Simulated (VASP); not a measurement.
# Se (Cmcm) in VASP: notebook, part 3 of 6

VASP 6.6.1. Earlier steps stand in the parts before.

## 29. Equation of state, PBE, 25.20 Å³/atom

File INCAR:

```
SYSTEM = Se
ADDGRID = .FALSE.
ALGO = Normal
EDIFF = 1E-6
ENCUT = 650
GGA = PE
ISIF = 2
ISMEAR = 0
LASPH = .TRUE.
LCHARG = .FALSE.
LREAL = .FALSE.
LWAVE = .FALSE.
NELM = 100
PREC = Accurate
SIGMA = 0.05
```

File KPOINTS:

```
k-points
0
G
  4 4 3
  0 0 0
```

File POSCAR:

```
Se
1.0
    1.3801849375     -3.9982019677      0.0000000000
    1.3801849375      3.9982019677      0.0000000000
    0.0000000000      0.0000000000      4.5668278966
Se
2
Direct
    0.0643446800      0.9356553200      0.2500000000
    0.9356553200      0.0643446800      0.7500000000
```

The run is started by

```sh
$ cat potpaw_PBE.64/Se/POTCAR > POTCAR
$ mpirun -np 1 vasp_std > vasp.out
```

Wall time 7.2 s (1 thread of Intel Xeon Platinum 8488C (Sapphire Rapids), shared host); peak memory 0.2 GiB.

The run converged, but some of its settings lie outside the range that counts as converged, so its numbers aren't taken as properties of the crystal.

What came out:

```yaml
Free_energy: -6.5295 eV
Pressure: 4.1 GPa
Largest_force: 0.086 eV/Å
Band_gap_on_the_k_mesh: none (metal or under the smearing width)
```

Caveat: the k mesh is coarse (spacing up to 0.60 Å⁻¹), so the values aren't converged.

## 30. Equation of state, PBE, 26.76 Å³/atom

INCAR is that of step 29.

KPOINTS is that of step 29.

File POSCAR:

```
Se
1.0
    1.4080749757     -4.0789954923      0.0000000000
    1.4080749757      4.0789954923      0.0000000000
    0.0000000000      0.0000000000      4.6591119094
Se
2
Direct
    0.0643446800      0.9356553200      0.2500000000
    0.9356553200      0.0643446800      0.7500000000
```

Potentials or basis: VASP PAW PBE potentials, release 64 (Se).

The run is started by

```sh
$ cat potpaw_PBE.64/Se/POTCAR > POTCAR
$ mpirun -np 1 vasp_std > vasp.out
```

It took 7.2 s on 1 thread of Intel Xeon Platinum 8488C (Sapphire Rapids), shared host; peak memory 0.2 GiB.

These settings aren't checked as converged: the numbers below hold their error.

Results:

| Item | Value |
| --- | --- |
| Free energy | -6.5727 eV |
| Pressure | 0.5 GPa |
| Largest force | 0.271 eV/Å |
| Band gap on the k mesh | none (metal or under the smearing width) |

Caveat: the k mesh is coarse (spacing up to 0.59 Å⁻¹), so the values aren't converged.

## 31. Equation of state, PBE, 25.20 Å³/atom

Changes to INCAR since step 30:

```diff
@@ -4,3 +4,3 @@
 EDIFF = 1E-6
-ENCUT = 650
+ENCUT = 340
 GGA = PE
```

File KPOINTS:

```
k-points
0
G
  6 6 4
  0 0 0
```

File POSCAR:

```
Se
1.0
    1.3801849375     -3.9982019677      0.0000000000
    1.3801849375      3.9982019677      0.0000000000
    0.0000000000      0.0000000000      4.5668278966
Se
2
Direct
    0.0643446800      0.9356553200      0.2500000000
    0.9356553200      0.0643446800      0.7500000000
```

The run is started by

```sh
$ cat potpaw_PBE.64/Se/POTCAR > POTCAR
$ mpirun -np 1 vasp_std > vasp.out
```

Wall time 7.2 s (1 thread of Intel Xeon Platinum 8488C (Sapphire Rapids), shared host); peak memory 0.15 GiB.

These settings aren't checked as converged: the numbers below hold their error.

Results:

* Free energy: -6.6287 eV
* Pressure: 3.6 GPa
* Largest force: 0.196 eV/Å
* Band gap on the k mesh: none (metal or under the smearing width)

Caveat: the k mesh is coarse (spacing up to 0.40 Å⁻¹), so the values aren't converged.

## 32. Equation of state, PBE, 26.76 Å³/atom

INCAR is that of step 31.

KPOINTS is that of step 31.

File POSCAR:

```
Se
1.0
    1.4080749757     -4.0789954923      0.0000000000
    1.4080749757      4.0789954923      0.0000000000
    0.0000000000      0.0000000000      4.6591119094
Se
2
Direct
    0.0643446800      0.9356553200      0.2500000000
    0.9356553200      0.0643446800      0.7500000000
```

The run is started by

```sh
$ cat potpaw_PBE.64/Se/POTCAR > POTCAR
$ mpirun -np 1 vasp_std > vasp.out
```

Wall time 7.8 s (1 thread of Intel Xeon Platinum 8488C (Sapphire Rapids), shared host); peak memory 0.15 GiB.

These settings aren't checked as converged: the numbers below hold their error.

What came out:

| Quantity | Value |
| --- | --- |
| Free energy | -6.6612 eV |
| Pressure | -0.1 GPa |
| Largest force | 0.447 eV/Å |
| Band gap on the k mesh | none (metal or under the smearing width) |

Caveat: the k mesh is coarse (spacing up to 0.39 Å⁻¹), so the values aren't converged.

## 33. Equation of state, PBE, 25.20 Å³/atom

Changes to INCAR since step 32:

```diff
@@ -4,3 +4,3 @@
 EDIFF = 1E-6
-ENCUT = 340
+ENCUT = 280
 GGA = PE
```

File KPOINTS:

```
k-points
0
G
  7 7 4
  0 0 0
```

File POSCAR:

```
Se
1.0
    1.3801849375     -3.9982019677      0.0000000000
    1.3801849375      3.9982019677      0.0000000000
    0.0000000000      0.0000000000      4.5668278966
Se
2
Direct
    0.0643446800      0.9356553200      0.2500000000
    0.9356553200      0.0643446800      0.7500000000
```

Potentials or basis: VASP PAW PBE potentials, release 64 (Se).

The run is started by

```sh
$ cat potpaw_PBE.64/Se/POTCAR > POTCAR
$ mpirun -np 1 vasp_std > vasp.out
```

Wall time 5.5 s (1 thread of Intel Xeon Platinum 8488C (Sapphire Rapids), shared host); peak memory 0.14 GiB.

These settings aren't checked as converged: the numbers below hold their error.

What came out:

```yaml
Free_energy: -6.6242 eV
Pressure: 4.0 GPa
Largest_force: 0.093 eV/Å
Band_gap_on_the_k_mesh: none (metal or under the smearing width)
```

## 34. Equation of state, PBE, 26.76 Å³/atom

INCAR is that of step 33.

KPOINTS is that of step 33.

File POSCAR:

```
Se
1.0
    1.4080749757     -4.0789954923      0.0000000000
    1.4080749757      4.0789954923      0.0000000000
    0.0000000000      0.0000000000      4.6591119094
Se
2
Direct
    0.0643446800      0.9356553200      0.2500000000
    0.9356553200      0.0643446800      0.7500000000
```

The run is started by

```sh
$ cat potpaw_PBE.64/Se/POTCAR > POTCAR
$ mpirun -np 1 vasp_std > vasp.out
```

Wall time 5.5 s (1 thread of Intel Xeon Platinum 8488C (Sapphire Rapids), shared host); peak memory 0.14 GiB.

The run converged, but some of its settings lie outside the range that counts as converged, so its numbers aren't taken as properties of the crystal.

What came out:

```
Free energy            : -6.6637 eV
Pressure               : 0.2 GPa
Largest force          : 0.174 eV/Å
Band gap on the k mesh : none (metal or under the smearing width)
```

## 35. Equation of state, PBE, 25.20 Å³/atom

Changes to INCAR since step 34:

```diff
@@ -4,3 +4,3 @@
 EDIFF = 1E-6
-ENCUT = 280
+ENCUT = 400
 GGA = PE
```

File KPOINTS:

```
k-points
0
G
  6 6 4
  0 0 0
```

File POSCAR:

```
Se
1.0
    1.3801849375     -3.9982019677      0.0000000000
    1.3801849375      3.9982019677      0.0000000000
    0.0000000000      0.0000000000      4.5668278966
Se
2
Direct
    0.0643446800      0.9356553200      0.2500000000
    0.9356553200      0.0643446800      0.7500000000
```

The run is started by

```sh
$ cat potpaw_PBE.64/Se/POTCAR > POTCAR
$ mpirun -np 1 vasp_std > vasp.out
```

It took 8 s on 1 thread of Intel Xeon Platinum 8488C (Sapphire Rapids), shared host; peak memory 0.15 GiB.

These settings aren't checked as converged: the numbers below hold their error.

Results:

| Quantity | Value |
| --- | --- |
| Free energy | -6.6285 eV |
| Pressure | 3.6 GPa |
| Largest force | 0.197 eV/Å |
| Band gap on the k mesh | none (metal or under the smearing width) |

Caveat: the k mesh is coarse (spacing up to 0.40 Å⁻¹), so the values aren't converged.

## 36. Equation of state, PBE, 26.76 Å³/atom

INCAR is that of step 35.

KPOINTS is that of step 35.

File POSCAR:

```
Se
1.0
    1.4080749757     -4.0789954923      0.0000000000
    1.4080749757      4.0789954923      0.0000000000
    0.0000000000      0.0000000000      4.6591119094
Se
2
Direct
    0.0643446800      0.9356553200      0.2500000000
    0.9356553200      0.0643446800      0.7500000000
```

Potentials or basis: VASP PAW PBE potentials, release 64 (Se).

The run is started by

```sh
$ cat potpaw_PBE.64/Se/POTCAR > POTCAR
$ mpirun -np 1 vasp_std > vasp.out
```

Run time: 8.3 s. Hardware: 1 thread of Intel Xeon Platinum 8488C (Sapphire Rapids), shared host; peak memory 0.16 GiB.

The run converged, but some of its settings lie outside the range that counts as converged, so its numbers aren't taken as properties of the crystal.

What came out:

```
Free energy            : -6.6609 eV
Pressure               : -0.1 GPa
Largest force          : 0.448 eV/Å
Band gap on the k mesh : none (metal or under the smearing width)
```

Caveat: the k mesh is coarse (spacing up to 0.39 Å⁻¹), so the values aren't converged.

## 37. Equation of state, PBE, 25.20 Å³/atom

Changes to INCAR since step 36:

```diff
@@ -4,3 +4,3 @@
 EDIFF = 1E-6
-ENCUT = 400
+ENCUT = 340
 GGA = PE
```

File KPOINTS:

```
k-points
0
G
  7 7 4
  0 0 0
```

File POSCAR:

```
Se
1.0
    1.3801849375     -3.9982019677      0.0000000000
    1.3801849375      3.9982019677      0.0000000000
    0.0000000000      0.0000000000      4.5668278966
Se
2
Direct
    0.0643446800      0.9356553200      0.2500000000
    0.9356553200      0.0643446800      0.7500000000
```

The run is started by

```sh
$ cat potpaw_PBE.64/Se/POTCAR > POTCAR
$ mpirun -np 1 vasp_std > vasp.out
```

It took 8.3 s on 1 thread of Intel Xeon Platinum 8488C (Sapphire Rapids), shared host; peak memory 0.15 GiB.

The run converged, but some of its settings lie outside the range that counts as converged, so its numbers aren't taken as properties of the crystal.

What came out:

- Free energy: -6.6249 eV
- Pressure: 4.0 GPa
- Largest force: 0.093 eV/Å
- Band gap on the k mesh: none (metal or under the smearing width)

## 38. Equation of state, PBE, 26.76 Å³/atom

INCAR is that of step 37.

KPOINTS is that of step 37.

File POSCAR:

```
Se
1.0
    1.4080749757     -4.0789954923      0.0000000000
    1.4080749757      4.0789954923      0.0000000000
    0.0000000000      0.0000000000      4.6591119094
Se
2
Direct
    0.0643446800      0.9356553200      0.2500000000
    0.9356553200      0.0643446800      0.7500000000
```

The run is started by

```sh
$ cat potpaw_PBE.64/Se/POTCAR > POTCAR
$ mpirun -np 1 vasp_std > vasp.out
```

It took 8.3 s on 1 thread of Intel Xeon Platinum 8488C (Sapphire Rapids), shared host; peak memory 0.15 GiB.

These settings aren't checked as converged: the numbers below hold their error.

What came out:

```
Free energy            : -6.6642 eV
Pressure               : 0.2 GPa
Largest force          : 0.175 eV/Å
Band gap on the k mesh : none (metal or under the smearing width)
```

## 39. Equation of state, PBE, 25.20 Å³/atom

Changes to INCAR since step 38:

```diff
@@ -4,3 +4,3 @@
 EDIFF = 1E-6
-ENCUT = 340
+ENCUT = 460
 GGA = PE
```

File KPOINTS:

```
k-points
0
G
  6 6 4
  0 0 0
```

File POSCAR:

```
Se
1.0
    1.3801849375     -3.9982019677      0.0000000000
    1.3801849375      3.9982019677      0.0000000000
    0.0000000000      0.0000000000      4.5668278966
Se
2
Direct
    0.0643446800      0.9356553200      0.2500000000
    0.9356553200      0.0643446800      0.7500000000
```

Potentials or basis: VASP PAW PBE potentials, release 64 (Se).

The run is started by

```sh
$ cat potpaw_PBE.64/Se/POTCAR > POTCAR
$ mpirun -np 1 vasp_std > vasp.out
```

Wall time 9.2 s (1 thread of Intel Xeon Platinum 8488C (Sapphire Rapids), shared host); peak memory 0.17 GiB.

These settings aren't checked as converged: the numbers below hold their error.

What came out:

- Free energy: -6.6285 eV
- Pressure: 3.6 GPa
- Largest force: 0.198 eV/Å
- Band gap on the k mesh: none (metal or under the smearing width)

Caveat: the k mesh is coarse (spacing up to 0.40 Å⁻¹), so the values aren't converged.

## 40. Equation of state, PBE, 26.76 Å³/atom

INCAR is that of step 39.

KPOINTS is that of step 39.

File POSCAR:

```
Se
1.0
    1.4080749757     -4.0789954923      0.0000000000
    1.4080749757      4.0789954923      0.0000000000
    0.0000000000      0.0000000000      4.6591119094
Se
2
Direct
    0.0643446800      0.9356553200      0.2500000000
    0.9356553200      0.0643446800      0.7500000000
```

The run is started by

```sh
$ cat potpaw_PBE.64/Se/POTCAR > POTCAR
$ mpirun -np 1 vasp_std > vasp.out
```

It took 11 s on 1 thread of Intel Xeon Platinum 8488C (Sapphire Rapids), shared host; peak memory 0.17 GiB.

The run converged, but some of its settings lie outside the range that counts as converged, so its numbers aren't taken as properties of the crystal.

Results:

```yaml
Free_energy: -6.6609 eV
Pressure: -0.1 GPa
Largest_force: 0.448 eV/Å
Band_gap_on_the_k_mesh: none (metal or under the smearing width)
```

Caveat: the k mesh is coarse (spacing up to 0.39 Å⁻¹), so the values aren't converged.

## 41. Equation of state, PBE, 25.20 Å³/atom

Changes to INCAR since step 40:

```diff
@@ -14,2 +14,2 @@
 PREC = Accurate
-SIGMA = 0.05
+SIGMA = 0.5
```

KPOINTS is that of step 40.

File POSCAR:

```
Se
1.0
    1.3801849375     -3.9982019677      0.0000000000
    1.3801849375      3.9982019677      0.0000000000
    0.0000000000      0.0000000000      4.5668278966
Se
2
Direct
    0.0643446800      0.9356553200      0.2500000000
    0.9356553200      0.0643446800      0.7500000000
```

The run is started by

```sh
$ cat potpaw_PBE.64/Se/POTCAR > POTCAR
$ mpirun -np 1 vasp_std > vasp.out
```

It took 9.2 s on 1 thread of Intel Xeon Platinum 8488C (Sapphire Rapids), shared host; peak memory 0.17 GiB.

These settings aren't checked as converged: the numbers below hold their error.

Results:

* Free energy: -6.6892 eV
* Pressure: 3.7 GPa
* Largest force: 0.124 eV/Å
* Band gap on the k mesh: none (metal or under the smearing width)

Caveat: the k mesh is coarse (spacing up to 0.40 Å⁻¹), so the values aren't converged.

## 42. Equation of state, PBE, 26.76 Å³/atom

INCAR is that of step 41.

KPOINTS is that of step 41.

File POSCAR:

```
Se
1.0
    1.4080749757     -4.0789954923      0.0000000000
    1.4080749757      4.0789954923      0.0000000000
    0.0000000000      0.0000000000      4.6591119094
Se
2
Direct
    0.0643446800      0.9356553200      0.2500000000
    0.9356553200      0.0643446800      0.7500000000
```

Potentials or basis: VASP PAW PBE potentials, release 64 (Se).

The run is started by

```sh
$ cat potpaw_PBE.64/Se/POTCAR > POTCAR
$ mpirun -np 1 vasp_std > vasp.out
```

Run time: 11 s. Hardware: 1 thread of Intel Xeon Platinum 8488C (Sapphire Rapids), shared host; peak memory 0.17 GiB.

These settings aren't checked as converged: the numbers below hold their error.

What came out:

```
Free energy            : -6.7241 eV
Pressure               : 0.1 GPa
Largest force          : 0.365 eV/Å
Band gap on the k mesh : none (metal or under the smearing width)
```

Caveat: the k mesh is coarse (spacing up to 0.39 Å⁻¹), so the values aren't converged.

## 43. Equation of state, PBE, 25.20 Å³/atom

Changes to INCAR since step 42:

```diff
@@ -14,2 +14,2 @@
 PREC = Accurate
-SIGMA = 0.5
+SIGMA = 0.2
```

KPOINTS is that of step 42.

File POSCAR:

```
Se
1.0
    1.3801849375     -3.9982019677      0.0000000000
    1.3801849375      3.9982019677      0.0000000000
    0.0000000000      0.0000000000      4.5668278966
Se
2
Direct
    0.0643446800      0.9356553200      0.2500000000
    0.9356553200      0.0643446800      0.7500000000
```

The run is started by

```sh
$ cat potpaw_PBE.64/Se/POTCAR > POTCAR
$ mpirun -np 1 vasp_std > vasp.out
```

Wall time 9.3 s (1 thread of Intel Xeon Platinum 8488C (Sapphire Rapids), shared host); peak memory 0.17 GiB.

The run converged, but some of its settings lie outside the range that counts as converged, so its numbers aren't taken as properties of the crystal.

Results:

| Item | Value |
| --- | --- |
| Free energy | -6.6413 eV |
| Pressure | 3.6 GPa |
| Largest force | 0.143 eV/Å |
| Band gap on the k mesh | none (metal or under the smearing width) |

Caveat: the k mesh is coarse (spacing up to 0.40 Å⁻¹), so the values aren't converged.

## 44. Equation of state, PBE, 26.76 Å³/atom

INCAR is that of step 43.

KPOINTS is that of step 43.

File POSCAR:

```
Se
1.0
    1.4080749757     -4.0789954923      0.0000000000
    1.4080749757      4.0789954923      0.0000000000
    0.0000000000      0.0000000000      4.6591119094
Se
2
Direct
    0.0643446800      0.9356553200      0.2500000000
    0.9356553200      0.0643446800      0.7500000000
```

The run is started by

```sh
$ cat potpaw_PBE.64/Se/POTCAR > POTCAR
$ mpirun -np 1 vasp_std > vasp.out
```

Run time: 11 s. Hardware: 1 thread of Intel Xeon Platinum 8488C (Sapphire Rapids), shared host; peak memory 0.17 GiB.

These settings aren't checked as converged: the numbers below hold their error.

What came out:

- Free energy: -6.6741 eV
- Pressure: -0.1 GPa
- Largest force: 0.389 eV/Å
- Band gap on the k mesh: none (metal or under the smearing width)

Caveat: the k mesh is coarse (spacing up to 0.39 Å⁻¹), so the values aren't converged.

## 45. Equation of state, PBE, 25.20 Å³/atom

Changes to INCAR since step 44:

```diff
@@ -14,2 +14,2 @@
 PREC = Accurate
-SIGMA = 0.2
+SIGMA = 0.01
```

KPOINTS is that of step 44.

File POSCAR:

```
Se
1.0
    1.3801849375     -3.9982019677      0.0000000000
    1.3801849375      3.9982019677      0.0000000000
    0.0000000000      0.0000000000      4.5668278966
Se
2
Direct
    0.0643446800      0.9356553200      0.2500000000
    0.9356553200      0.0643446800      0.7500000000
```

Potentials or basis: VASP PAW PBE potentials, release 64 (Se).

The run is started by

```sh
$ cat potpaw_PBE.64/Se/POTCAR > POTCAR
$ mpirun -np 1 vasp_std > vasp.out
```

It took 12 s on 1 thread of Intel Xeon Platinum 8488C (Sapphire Rapids), shared host; peak memory 0.17 GiB.

These settings aren't checked as converged: the numbers below hold their error.

What came out:

| Quantity | Value |
| --- | --- |
| Free energy | -6.6268 eV |
| Pressure | 3.6 GPa |
| Largest force | 0.222 eV/Å |
| Band gap on the k mesh | none (metal or under the smearing width) |

Caveat: the k mesh is coarse (spacing up to 0.40 Å⁻¹), so the values aren't converged.

## 46. Equation of state, PBE, 26.76 Å³/atom

INCAR is that of step 45.

KPOINTS is that of step 45.

File POSCAR:

```
Se
1.0
    1.4080749757     -4.0789954923      0.0000000000
    1.4080749757      4.0789954923      0.0000000000
    0.0000000000      0.0000000000      4.6591119094
Se
2
Direct
    0.0643446800      0.9356553200      0.2500000000
    0.9356553200      0.0643446800      0.7500000000
```

The run is started by

```sh
$ cat potpaw_PBE.64/Se/POTCAR > POTCAR
$ mpirun -np 1 vasp_std > vasp.out
```

Run time: 12 s. Hardware: 1 thread of Intel Xeon Platinum 8488C (Sapphire Rapids), shared host; peak memory 0.17 GiB.

These settings aren't checked as converged: the numbers below hold their error.

What came out:

| Quantity | Value |
| --- | --- |
| Free energy | -6.6594 eV |
| Pressure | -0.1 GPa |
| Largest force | 0.482 eV/Å |
| Band gap on the k mesh | none (metal or under the smearing width) |

Caveat: the k mesh is coarse (spacing up to 0.39 Å⁻¹), so the values aren't converged.

## 47. Equation of state, PBE, 25.20 Å³/atom

Changes to INCAR since step 46:

```diff
@@ -13,3 +13,3 @@
 NELM = 100
-PREC = Accurate
-SIGMA = 0.01
+PREC = Low
+SIGMA = 0.05
```

KPOINTS is that of step 46.

File POSCAR:

```
Se
1.0
    1.3801849375     -3.9982019677      0.0000000000
    1.3801849375      3.9982019677      0.0000000000
    0.0000000000      0.0000000000      4.5668278966
Se
2
Direct
    0.0643446800      0.9356553200      0.2500000000
    0.9356553200      0.0643446800      0.7500000000
```

The run is started by

```sh
$ cat potpaw_PBE.64/Se/POTCAR > POTCAR
$ mpirun -np 1 vasp_std > vasp.out
```

It took 4.4 s on 1 thread of Intel Xeon Platinum 8488C (Sapphire Rapids), shared host; peak memory 0.12 GiB.

The run converged, but some of its settings lie outside the range that counts as converged, so its numbers aren't taken as properties of the crystal.

Results:

```yaml
Free_energy: -6.6290 eV
Pressure: 3.6 GPa
Largest_force: 0.197 eV/Å
Band_gap_on_the_k_mesh: none (metal or under the smearing width)
```

Caveat: the k mesh is coarse (spacing up to 0.40 Å⁻¹), so the values aren't converged.

## 48. Equation of state, PBE, 26.76 Å³/atom

INCAR is that of step 47.

KPOINTS is that of step 47.

File POSCAR:

```
Se
1.0
    1.4080749757     -4.0789954923      0.0000000000
    1.4080749757      4.0789954923      0.0000000000
    0.0000000000      0.0000000000      4.6591119094
Se
2
Direct
    0.0643446800      0.9356553200      0.2500000000
    0.9356553200      0.0643446800      0.7500000000
```

Potentials or basis: VASP PAW PBE potentials, release 64 (Se).

The run is started by

```sh
$ cat potpaw_PBE.64/Se/POTCAR > POTCAR
$ mpirun -np 1 vasp_std > vasp.out
```

Wall time 4.8 s (1 thread of Intel Xeon Platinum 8488C (Sapphire Rapids), shared host); peak memory 0.12 GiB.

These settings aren't checked as converged: the numbers below hold their error.

What came out:

```
Free energy            : -6.6612 eV
Pressure               : -0.1 GPa
Largest force          : 0.448 eV/Å
Band gap on the k mesh : none (metal or under the smearing width)
```

Caveat: the k mesh is coarse (spacing up to 0.39 Å⁻¹), so the values aren't converged.

## 49. Equation of state, PBE, 25.20 Å³/atom

Changes to INCAR since step 48:

```diff
@@ -13,3 +13,3 @@
 NELM = 100
-PREC = Low
+PREC = Normal
 SIGMA = 0.05
```

KPOINTS is that of step 48.

File POSCAR:

```
Se
1.0
    1.3801849375     -3.9982019677      0.0000000000
    1.3801849375      3.9982019677      0.0000000000
    0.0000000000      0.0000000000      4.5668278966
Se
2
Direct
    0.0643446800      0.9356553200      0.2500000000
    0.9356553200      0.0643446800      0.7500000000
```

The run is started by

```sh
$ cat potpaw_PBE.64/Se/POTCAR > POTCAR
$ mpirun -np 1 vasp_std > vasp.out
```

Run time: 4.8 s. Hardware: 1 thread of Intel Xeon Platinum 8488C (Sapphire Rapids), shared host; peak memory 0.14 GiB.

These settings aren't checked as converged: the numbers below hold their error.

Results:

```yaml
Free_energy: -6.6285 eV
Pressure: 3.6 GPa
Largest_force: 0.198 eV/Å
Band_gap_on_the_k_mesh: none (metal or under the smearing width)
```

Caveat: the k mesh is coarse (spacing up to 0.40 Å⁻¹), so the values aren't converged.

(Continued in part 4 of 6.)
